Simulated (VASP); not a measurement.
**Core-hole spectrum of MgSe**

Wanted: the near-edge structure of MgSe. The cell has space group Fm-3m. The start is a cell from a database of measured crystal structures.

Method: LDA; plane waves and PAW (Mg, Se, Mg), in the first sound run; inputs show where later runs differ, in VASP 6.6.1.

The database entry behind the starting cell differs from later determinations by our own check (0.1 to 0.3 % short, probably kX units), so it need not match the best structure at ambient conditions.

## (1) Set-up

Symmetry: Fm-3m, No. 225, cubic system. Conventional cell: a = 5.451 Å, b = 5.451 Å, c = 5.451 Å, α = 90.00°, β = 90.00°, γ = 90.00°. Mg has 6 Se at 2.73 Å nearest. Se has 6 Mg at 2.73 Å nearest. Farther neighbours and most contacts between anions are not listed.

## (2) Supercell without a hole

The cell without a hole gives, with ICORELEVEL = 1, the Kohn-Sham core levels of the initial state. It is a supercell, which puts a hole 5.5 Å from its nearest image.

Contents of INCAR:

```
SYSTEM = MgSe
PREC = Accurate
ENCUT = 400
EDIFF = 1E-05
NELM = 100
ISMEAR = 0
SIGMA = 0.05
LREAL = .FALSE.
ALGO = Normal
GGA = CA
NBANDS = 24
LWAVE = .FALSE.
LCHARG = .FALSE.
KPAR = 8
ICORELEVEL = 1
```

Contents of POSCAR:

```
MgSe
1.0
    0.0000000000     -5.4510000000      0.0000000000
   -5.4510000000      0.0000000000      0.0000000000
    0.0000000000      0.0000000000     -5.4510000000
Mg Se Mg
1 4 3
Direct
    0.5000000000      0.0000000000      0.5000000000
    0.0000000000      0.5000000000      0.0000000000
    0.5000000000      0.0000000000      0.0000000000
    0.0000000000      0.0000000000      0.5000000000
    0.5000000000      0.5000000000      0.5000000000
    0.0000000000      0.5000000000      0.5000000000
    0.5000000000      0.5000000000      0.0000000000
    0.0000000000      0.0000000000      0.0000000000
```

Contents of KPOINTS:

```
Automatic mesh
0
Gamma
4 4 4
0 0 0
```

Potentials, in the order of the species: Mg, Se and Mg (PBE family, release 64).

On the command line:

```bash
> mpirun -np 8 vasp_std
```

Log:

```text
[banner, memory and clock lines left out]
running    8 mpi-ranks, on    1 nodes
 distrk:  each k-point on    1 cores,    8 groups
 distr:  one band on    1 cores,    1 groups

 POSCAR found type information on POSCAR MgSeMg
 POSCAR found :  3 types and       8 ions
|                                                                             |
|           W    W    AA    RRRRR   N    N  II  N    N   GGGG   !!!           |
|           W    W   A  A   R    R  NN   N  II  NN   N  G    G  !!!           |
|           W    W  A    A  R    R  N N  N  II  N N  N  G       !!!           |
|           W WW W  AAAAAA  RRRRR   N  N N  II  N  N N  G  GGG   !            |
|           WW  WW  A    A  R   R   N   NN  II  N   NN  G    G                |
|           W    W  A    A  R    R  N    N  II  N    N   GGGG   !!!           |
|                                                                             |
|     For optimal performance we recommend to set                             |
|       NCORE = 2 up to number-of-cores-per-socket                            |
|     NCORE specifies how many cores store one orbital (NPAR=cpu/NCORE).      |
|     This setting can greatly improve the performance of VASP for DFT.       |
|     The default, NCORE=1 might be grossly inefficient on modern             |
|     multi-core architectures or massively parallel machines. Do your        |
|     Unfortunately you need to use the default for GW and RPA                |
|     calculations (for HF NCORE is supported but not extensively tested      |
|     yet).                                                                   |
|                                                                             |

|                                                                             |
|               ----> ADVICE to this user running VASP <----                  |
|                                                                             |
|     You enforced a specific xc type in the INCAR file but a different       |
|     [... a line on the potential file left out ...]
|     I HOPE YOU KNOW WHAT YOU ARE DOING!                                     |
|                                                                             |

 LDA part: xc-table for (Slater(with rela. corr.)+CA(PZ))
 , standard interpolation
 POSCAR, INCAR and KPOINTS ok, starting setup
 FFT: planning ... GRIDC
 FFT: planning ... GRID_SOFT
 FFT: planning ... GRID
 WAVECAR not read
 entering main loop
       N       E                     dE             d eps       ncg     rms          rms(c)
DAV:   1     0.110973155184E+03    0.11097E+03   -0.10475E+04   480   0.882E+02
DAV:   2    -0.254128244584E+02   -0.13639E+03   -0.12837E+03   672   0.152E+02
DAV:   3    -0.354328377577E+02   -0.10020E+02   -0.99867E+01   608   0.451E+01
DAV:   4    -0.355341809646E+02   -0.10134E+00   -0.10133E+00   560   0.538E+00
DAV:   5    -0.355351954207E+02   -0.10145E-02   -0.10143E-02   600   0.555E-01    0.569E+00
DAV:   6    -0.343866363387E+02    0.11486E+01   -0.18551E+00   528   0.481E+00    0.351E+00
DAV:   7    -0.341899513560E+02    0.19668E+00   -0.65708E-01   520   0.290E+00    0.164E+00
DAV:   8    -0.341775324725E+02    0.12419E-01   -0.25772E-02   520   0.743E-01    0.228E-01
DAV:   9    -0.341773942394E+02    0.13823E-03   -0.38228E-04   568   0.992E-02    0.159E-01
DAV:  10    -0.341773131388E+02    0.81101E-04   -0.36812E-04   568   0.690E-02    0.326E-02
DAV:  11    -0.341773093109E+02    0.38279E-05   -0.75175E-06   328   0.138E-02
   1 F= -.34177309E+02 E0= -.34177309E+02  d E =-.189148E-13
```

Wall time 6.4 s (8 MPI ranks of AMD EPYC 7R43, shared host); peak memory 1.3 GiB; 45 s of CPU time.

The logs omit lines about the potential files and the build; timing stands in the text.

OUTCAR, selected parts (step 2):

```text
ion  position               nearest neighbor table
   1  0.500  0.000  0.500-   3 2.73   4 2.73   5 2.73   3 2.73   5 2.73   4 2.73
   2  0.000  0.500  0.000-   6 2.73   7 2.73   8 2.73   6 2.73   8 2.73   7 2.73
   3  0.500  0.000  0.000-   1 2.73   7 2.73   8 2.73   1 2.73   7 2.73   8 2.73
   4  0.000  0.000  0.500-   1 2.73   6 2.73   8 2.73   8 2.73   6 2.73   1 2.73
   5  0.500  0.500  0.500-   1 2.73   6 2.73   7 2.73   7 2.73   1 2.73   6 2.73
   6  0.000  0.500  0.500-   2 2.73   4 2.73   5 2.73   2 2.73   4 2.73   5 2.73
   7  0.500  0.500  0.000-   2 2.73   3 2.73   5 2.73   5 2.73   3 2.73   2 2.73
   8  0.000  0.000  0.000-   2 2.73   3 2.73   4 2.73   4 2.73   2 2.73   3 2.73

  LATTYP: Found a simple cubic cell.
 ALAT       =     5.4510000000

 Subroutine GETGRP returns: Found 48 space group operations
 (whereof 16 operations were pure point group operations)

The static configuration has the point symmetry D_4h.
 The point group associated with its full space group is O_h .

 Found     10 irreducible k-points:

   k-points           NKPTS =     10   k-points in BZ     NKDIM =     10   number of bands    NBANDS=     24

   dimension x,y,z NGX =    36 NGY =   36 NGZ =   36
   dimension x,y,z NGXF=    72 NGYF=   72 NGZF=   72

   ENCUT  =  400.0 eV  29.40 Ry    5.42 a.u.   8.89  8.89  8.89*2*pi/ulx,y,z

   NELECT =      32.0000    total number of electrons

 k-points in reciprocal lattice and weights: Automatic mesh
   0.00000000  0.00000000  0.00000000       0.016
   0.25000000  0.00000000  0.00000000       0.094
   0.50000000  0.00000000  0.00000000       0.047
   0.25000000  0.25000000  0.00000000       0.188
   0.50000000  0.25000000  0.00000000       0.188
   0.50000000  0.50000000  0.00000000       0.047
   0.25000000  0.25000000  0.25000000       0.125
   0.50000000  0.25000000  0.25000000       0.188
   0.50000000  0.50000000  0.25000000       0.094
   0.50000000  0.50000000  0.50000000       0.016

 the core state eigenenergies are
   1-  1s  -1252.0077  2s    -72.1514  2p    -38.9067
   2-  1s -12492.7227  2s  -1596.3224  2p  -1402.6573  3s   -203.1150  3p   -142.5906
       3d    -42.7948
   3-  1s -12492.7225  2s  -1596.3222  2p  -1402.6572  3s   -203.1149  3p   -142.5905
       3d    -42.7947
   4-  1s -12492.7225  2s  -1596.3222  2p  -1402.6572  3s   -203.1149  3p   -142.5905
       3d    -42.7947
   5-  1s -12492.7225  2s  -1596.3222  2p  -1402.6572  3s   -203.1149  3p   -142.5905
       3d    -42.7947
   6-  1s  -1252.0077  2s    -72.1514  2p    -38.9067
   7-  1s  -1252.0077  2s    -72.1514  2p    -38.9067
   8-  1s  -1252.0077  2s    -72.1514  2p    -38.9067

 E-fermi :   3.2419

 k-point     1 :       0.0000    0.0000    0.0000
  band No.  band energies     occupation
    ...
     12       1.1911      2.00000
     13       1.1911      2.00000
     14       2.9921      2.00000
     15       2.9921      2.00000
     16       2.9921      2.00000
     17       4.6546      0.00000
     18       4.6546      0.00000
     19       4.6546      0.00000
     20       5.4094      0.00000
     21       6.8691      0.00000
    ...

 k-point     2 :       0.2500    0.0000    0.0000
  band No.  band energies     occupation
    ...
     12       1.3913      2.00000
     13       1.3913      2.00000
     14       1.7710      2.00000
     15       2.6345      2.00000
     16       2.6345      2.00000
     17       5.2935      0.00000
     18       5.7901      0.00000
     19       5.7901      0.00000
     20       6.8174      0.00000
     21       7.1623      0.00000
    ...

 k-point     3 :       0.5000    0.0000    0.0000
  band No.  band energies     occupation
    ...
     12       0.3983      2.00000
     13       1.9411      2.00000
     14       1.9411      2.00000
     15       1.9411      2.00000
     16       1.9411      2.00000
     17       6.9212      0.00000
     18       6.9212      0.00000
     19       7.4280      0.00000
     20       7.4280      0.00000
     21       8.0243      0.00000
    ...

  Total       -1.9995710     -1.9995710     -1.9995710      0.0000000     -0.0000000     -0.0000000
  in kB      -19.7796616    -19.7796616    -19.7796616      0.0000000     -0.0000000     -0.0000000
  external PRESSURE =     -19.7796616 kB  Pullay stress =       0.0000000 kB

  energy-cutoff  :      400.00
  volume of cell :      161.97
      direct lattice vectors                 reciprocal lattice vectors
     0.000000000 -5.451000000  0.000000000     0.000000000 -0.183452578  0.000000000
    -5.451000000  0.000000000  0.000000000    -0.183452578  0.000000000  0.000000000
     0.000000000  0.000000000 -5.451000000     0.000000000  0.000000000 -0.183452578

 POSITION                                       TOTAL-FORCE (eV/Angst)
 -----------------------------------------------------------------------------------
      0.00000     -2.72550     -2.72550         0.000000      0.000000      0.000000
     -2.72550      0.00000      0.00000         0.000000      0.000000      0.000000
      0.00000     -2.72550      0.00000         0.000000      0.000000      0.000000
      0.00000      0.00000     -2.72550         0.000000      0.000000      0.000000
     -2.72550     -2.72550     -2.72550         0.000000      0.000000      0.000000
     -2.72550      0.00000     -2.72550         0.000000      0.000000      0.000000
     -2.72550     -2.72550      0.00000         0.000000      0.000000      0.000000
      0.00000      0.00000      0.00000         0.000000      0.000000      0.000000
 -----------------------------------------------------------------------------------
    total drift:                               -0.000000      0.000000      0.000000

  FREE ENERGIE OF THE ION-ELECTRON SYSTEM (eV)
  ---------------------------------------------------
  free  energy   TOTEN  =       -34.1773093109 eV

  energy  without entropy=      -34.1773093109  energy(sigma->0) =      -34.17730931

[... 3 further parts left out ...]
```

These are scalar-relativistic Kohn-Sham levels of the ground state, with no core hole, so they are not binding energies. The PAW data sets were made with PBE, though LDA sets exist; this is a small mismatch.

Numbers from this step:

```
free energy (TOTEN) : -34.18 eV
Fermi energy        : 3.242 eV
pressure            : -1.978 GPa
```

The two shallowest core shells, for the first atom of each element alone. Core levels, by row:

```
atom  shell  level below the valence-band top (eV)
 Mg1     2s                                  75.14
 Mg1     2p                                   41.9
 Se2     3p                                  145.6
 Se2     3d                                  45.79
```

## (3) K edge, Wyckoff site Mg a, full hole

This step: supercell core-hole method, LDA, full hole; plane waves and PAW (Mg, Se, Mg) (VASP 6.6.1).

One core electron is taken from the first atom, which POSCAR lists as a species of its own, and NELECT stays that of the neutral valence shell, so the cell is charged against a background. NBANDS covers the range above the edge. The first density still holds the charge taken from the core, which is what the BRMIX lines of the log report.

Contents of INCAR:

```
SYSTEM = MgSe
PREC = Accurate
ENCUT = 400
EDIFF = 1E-06
NELM = 100
ISMEAR = 0
SIGMA = 0.05
LREAL = .FALSE.
ALGO = Normal
GGA = CA
NBANDS = 112
LWAVE = .FALSE.
LCHARG = .FALSE.
KPAR = 8
ICORELEVEL = 2
CLNT = 1
CLN = 1
CLL = 0
CLZ = 1
CH_LSPEC = .TRUE.
CH_NEDOS = 1500
CH_SIGMA = 0.5
NELECT = 32
```

POSCAR is that of step 2.

KPOINTS is that of step 2.

On the command line:

```bash
> mpirun -np 8 vasp_std
```

Log:

```text
[banner, memory and clock lines left out]
running    8 mpi-ranks, on    1 nodes
 distrk:  each k-point on    1 cores,    8 groups
 distr:  one band on    1 cores,    1 groups

 POSCAR found type information on POSCAR MgSeMg
 POSCAR found :  3 types and       8 ions
 [... a notice as in an earlier step ...]

 [... a notice as in an earlier step ...]

 LDA part: xc-table for (Slater(with rela. corr.)+CA(PZ))
 , standard interpolation
 POSCAR, INCAR and KPOINTS ok, starting setup
 FFT: planning ... GRIDC
 FFT: planning ... GRID_SOFT
 FFT: planning ... GRID
 WAVECAR not read
 entering main loop
       N       E                     dE             d eps       ncg     rms          rms(c)
DAV:   1     0.173758666494E+03    0.17376E+03   -0.72386E+03  2248   0.190E+02
DAV:   2     0.427620759918E+02   -0.13100E+03   -0.11997E+03  2768   0.584E+01
DAV:   3     0.362869834286E+02   -0.64751E+01   -0.63503E+01  2672   0.124E+01
DAV:   4     0.362502079996E+02   -0.36775E-01   -0.36737E-01  2760   0.891E-01
DAV:   5     0.362499761672E+02   -0.23183E-03   -0.23181E-03  2664   0.748E-02BRMIX: very serious problems
 the old and the new charge density differ
 old charge density:    33.00000 new   32.00000
BRMIX: very serious problems
 the old and the new charge density differ
 old charge density:    33.00000 new   32.00000
BRMIX: very serious problems
 the old and the new charge density differ
 old charge density:    33.00000 new   32.00000
BRMIX: very serious problems
 the old and the new charge density differ
 old charge density:    33.00000 new   32.00000
BRMIX: very serious problems
 the old and the new charge density differ
 old charge density:    33.00000 new   32.00000
BRMIX: very serious problems
 the old and the new charge density differ
 old charge density:    33.00000 new   32.00000
BRMIX: very serious problems
 the old and the new charge density differ
 old charge density:    33.00000 new   32.00000
BRMIX: very serious problems
 the old and the new charge density differ
 old charge density:    33.00000 new   32.00000
    0.648E+00
DAV:   6     0.377586851488E+02    0.15087E+01   -0.16107E+00  2624   0.151E+00    0.324E+00
DAV:   7     0.379873707761E+02    0.22869E+00   -0.95896E-02  2640   0.631E-01    0.189E+00
DAV:   8     0.380305356356E+02    0.43165E-01   -0.44819E-02  2656   0.365E-01    0.732E-01
DAV:   9     0.380336625184E+02    0.31269E-02   -0.37215E-03  2648   0.120E-01    0.107E-01
DAV:  10     0.380339003318E+02    0.23781E-03   -0.10062E-03  2608   0.468E-02    0.585E-02
DAV:  11     0.380339137410E+02    0.13409E-04   -0.46697E-05  2664   0.108E-02    0.253E-02
DAV:  12     0.380339151975E+02    0.14565E-05   -0.45660E-06  2640   0.323E-03    0.835E-03
DAV:  13     0.380339152282E+02    0.30741E-07   -0.15778E-07  1984   0.809E-04
   1 F= 0.38033915E+02 E0= 0.38036958E+02  d E =-.608566E-02
 Starting Core_Hole_Spec
 Ending Core_Hole_Spec
```

Elapsed: 26 s, on 8 MPI ranks; peak memory 1.8 GiB.

From OUTCAR (step 3):

```text
NELECT = 32

 ion  position               nearest neighbor table
   1  0.500  0.000  0.500-   3 2.73   4 2.73   5 2.73   3 2.73   5 2.73   4 2.73
   2  0.000  0.500  0.000-   6 2.73   7 2.73   8 2.73   6 2.73   8 2.73   7 2.73
   3  0.500  0.000  0.000-   1 2.73   7 2.73   8 2.73   1 2.73   7 2.73   8 2.73
   4  0.000  0.000  0.500-   1 2.73   6 2.73   8 2.73   8 2.73   6 2.73   1 2.73
   5  0.500  0.500  0.500-   1 2.73   6 2.73   7 2.73   7 2.73   1 2.73   6 2.73
   6  0.000  0.500  0.500-   2 2.73   4 2.73   5 2.73   2 2.73   4 2.73   5 2.73
   7  0.500  0.500  0.000-   2 2.73   3 2.73   5 2.73   5 2.73   3 2.73   2 2.73
   8  0.000  0.000  0.000-   2 2.73   3 2.73   4 2.73   4 2.73   2 2.73   3 2.73

 Found     10 irreducible k-points:

   k-points           NKPTS =     10   k-points in BZ     NKDIM =     10   number of bands    NBANDS=    112

 the core state eigenenergies are
   1-  1s  -1407.5841  2s   -104.1091  2p    -72.9041
   2-  1s -12492.7462  2s  -1596.2963  2p  -1402.6387  3s   -203.0062  3p   -142.4789
       3d    -42.6737
   3-  1s -12493.5116  2s  -1597.0295  2p  -1403.3769  3s   -203.6967  3p   -143.1681
       3d    -43.3571
   4-  1s -12493.5116  2s  -1597.0295  2p  -1403.3769  3s   -203.6967  3p   -143.1681
       3d    -43.3571
   5-  1s -12493.5116  2s  -1597.0295  2p  -1403.3769  3s   -203.6967  3p   -143.1681
       3d    -43.3571
   6-  1s  -1251.7404  2s    -71.8146  2p    -38.5709
   7-  1s  -1251.7404  2s    -71.8146  2p    -38.5709
   8-  1s  -1251.7404  2s    -71.8146  2p    -38.5709

 E-fermi :   2.8981

 k-point     1 :       0.0000    0.0000    0.0000
  band No.  band energies     occupation
    ...
     10       0.8249      2.00000
     11       1.1449      2.00000
     12       1.1947      2.00000
     13       1.1947      2.00000
     14       1.1947      2.00000
     15       2.9271      0.41157
     16       2.9271      0.41157
     17       2.9271      0.41157
     18       4.9456      0.00000
     19       4.9456      0.00000
    ...

 k-point     2 :       0.2500    0.0000    0.0000
  band No.  band energies     occupation
    ...
     13       1.2379      2.00000
     14       1.6814      2.00000
     15       2.5814      2.00000
     16       2.5814      2.00000
     17       2.8051      1.99149
     18       5.7537      0.00000
     19       6.0277      0.00000
     20       6.8341      0.00000
     21       7.2945      0.00000
     22       8.0972      0.00000
    ...

  Total      -14.2317310    -14.2317310    -14.2317310      0.0000000      0.0000000      0.0000000
  in kB     -140.7796121   -140.7796121   -140.7796121      0.0000000      0.0000000      0.0000000
  external PRESSURE =    -140.7796121 kB  Pullay stress =       0.0000000 kB

  FREE ENERGIE OF THE ION-ELECTRON SYSTEM (eV)
  ---------------------------------------------------
  free  energy   TOTEN  =        38.0339152282 eV

  energy  without entropy=       38.0400008915  energy(sigma->0) =       38.03695806

[... 8 parts as in an earlier step ...]

[... 4 further parts left out ...]
```

The k-mesh is coarse for a metal.

This step gave:

| Item | Value |
| --- | --- |
| free energy (TOTEN) | 38.03 eV |
| energy at zero smearing | 38.04 eV |
| Fermi energy | 2.898 eV |

The imaginary dielectric function times 10^5, xx has structure finer than the step of the table below, so its rows give means over 2 eV, whole bins alone (the curve runs from 1259 to 1304 eV). Peaks (eV: height): 1265.2: 9.65, 1267.6: 10.4, 1270.1: 9.19, 1276.7: 3.09, 1285.2: 3.39.

Smoothed further by a Gaussian, to a width of roughly 1 to 1.2 eV in all; heights scale with one over the cell volume; the energy axis is the program's own, and the fall at its high end is where NBANDS ends. Imaginary dielectric function times 10^5, xx against photon energy; means over each step:

photon energy (eV), imaginary dielectric function times 10^5, xx and a bar:
```
     1260        0.0 
     1262        0.5 ##
     1264        3.1 ############
     1266        5.5 ######################
     1268        7.6 ##############################
     1270        7.4 #############################
     1272        2.3 #########
     1274        1.2 #####
     1276        2.0 ########
     1278        2.4 #########
     1280        2.0 ########
     1282        1.9 #######
     1284        2.6 ##########
     1286        2.8 ###########
     1288        1.8 #######
     1290        1.8 #######
     1292        1.5 ######
     1294        1.0 ####
     1296        0.9 ###
     1298        0.1 
     1300        0.0
```

The smoothed xx curve reaches a tenth of its top at about 1263 eV.

(Part 1 of 2 ends here.)

[Lines on the potential files, build, host, timing and source positions are cut from VASP's logs without a mark.]

[Logs are printed without paths, hosts, clocks, repeated set-up lines and the standing remarks that a program may print on its own settings, such as how far it seeks lower states.]

[Hosts, paths, dates, database ids (printed as entryN), source tags and the programs' standing remarks are cut or masked in the printed files.]
